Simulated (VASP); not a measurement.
Input of a VASP 6.6.1 run:

The input INCAR:

```
  PREC = Accurate
  ENCUT = 520
  EDIFF = 1E-6
  ISMEAR = 1
  SIGMA = 0.15
  LREAL = Auto
  LASPH = True
  NELM = 80
  ALGO = Fast
  ISIF = 2
  LWAVE = False
  LCHARG = False
  GGA = PE
  NBANDS = 100
```

File KPOINTS:

```
regular mesh
0
Gamma
  2 2 3
```

File POSCAR:

```
Sn8Ir7
1.0
    7.9909565000     -0.0000000100      0.0000000000
   -3.9954782400      6.9203691000      0.0000000000
    0.0000000000      0.0000000000      5.5776073200
Sn Ir
8 7
Direct
    0.1666823545      0.3329685120      0.2474835392
    0.3351057173      0.1642494767      0.7509614356
    0.1705168686      0.8348209349      0.2500285373
    0.3351819721      0.6700388283      0.7512334160
    0.6649942800      0.3296374765      0.2506913663
    0.8300385993      0.1646046608      0.7505879779
    0.6647866879      0.8345502853      0.2504459206
    0.8333561917      0.6662727004      0.7554838048
    0.0000684179     -0.0001322184      0.0009790937
   -0.0000100800     -0.0007837732      0.5008090100
    0.0000223811      0.4993386841      0.0009477182
    0.0001251023      0.5000389358      0.5009253681
    0.5004762729     -0.0000492741      0.0007741671
    0.4996781240      0.4993112297      0.0008261607
    0.5001494073      0.4997156879      0.5010840383
```

Potentials or basis: VASP PAW PBE potentials, release 64 (Sn_d, Ir).

Run with:

```bash
$ cat potpaw_PBE.64/Sn_d/POTCAR potpaw_PBE.64/Ir/POTCAR > POTCAR
$ mpirun -np 1 vasp_std > vasp.out
```

(1) Estimate the pressure.

(2) Predict the band gap on the k mesh.

(3) What does it give for the largest force?

## Answers

(1) 2.9 GPa.

(2) none (metal or under the smearing width).

(3) 0.027 eV/Å.

Caveat: the k mesh is coarse (spacing up to 0.45 Å⁻¹), so the values aren't converged.

Time and hardware: the PBE single point behind this (15 atoms in its input) took 9.3 min (wall time) on one MPI rank of Intel Xeon 6975P-C (Granite Rapids). The host was shared with other jobs.
